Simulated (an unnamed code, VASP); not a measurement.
One calculation of BaGe2, two programs

```xyz
6
Lattice="-2.3589 2.3589 7.3054 2.3589 -2.3589 7.3054 2.3589 2.3589 -7.3054" Properties=species:S:1:pos:R:3 pbc="T T T"
Ba    0.0000    0.0000    0.0000
Ba    0.0000    2.3589    3.6527
Ge    0.0000    0.0000    6.0807
Ge    2.3589    0.0000    2.4281
Ge    2.3589    0.0000    4.8773
Ge    0.0000    0.0000    8.5300
```

Alike in both runs: task single point; functional PBEsol; k mesh 10 × 10 × 10; occupations gaussian, width 0.1 eV; no spin polarisation.

```csv
,VASP,unnamed code
version,VASP 6.6.1,unnamed code
potentials or method,"VASP PAW PBE potentials, release 64 (Ba_sv, Ge_d), cutoff 520 eV","scalar-relativistic, plane waves, PAW"
valence electrons in the cell,76,76
```

```csv
,VASP,unnamed code,unnamed code less VASP
gap on the k mesh at the Fermi level (eV),none,none,-
pressure (GPa),0.4,0.0,-0.37
rms of the force components (eV/Å),0.006,0.000,-0.0062
```

VASP's potentials were made for PBE, not for PBEsol. Atom by atom the forces differ by 0.006 eV/Å (rms over components). A gap of «none» marks a metal or a gap that the smearing closes.

Neither program's run includes spin-orbit coupling.

How long it took:

- unnamed code: 53 s of wall time on 1 thread of an Intel Xeon Platinum 8375C (Ice Lake), started by `dft run input.yaml --threads 1 --pin off --max-ram 2560MiB --backend cpu --events-out ev --progress --plain --runs-dir out`.

Each time is that of a single run on a shared host, so it is rough. A run may also have computed things that aren't shown. The unnamed code was a development build.
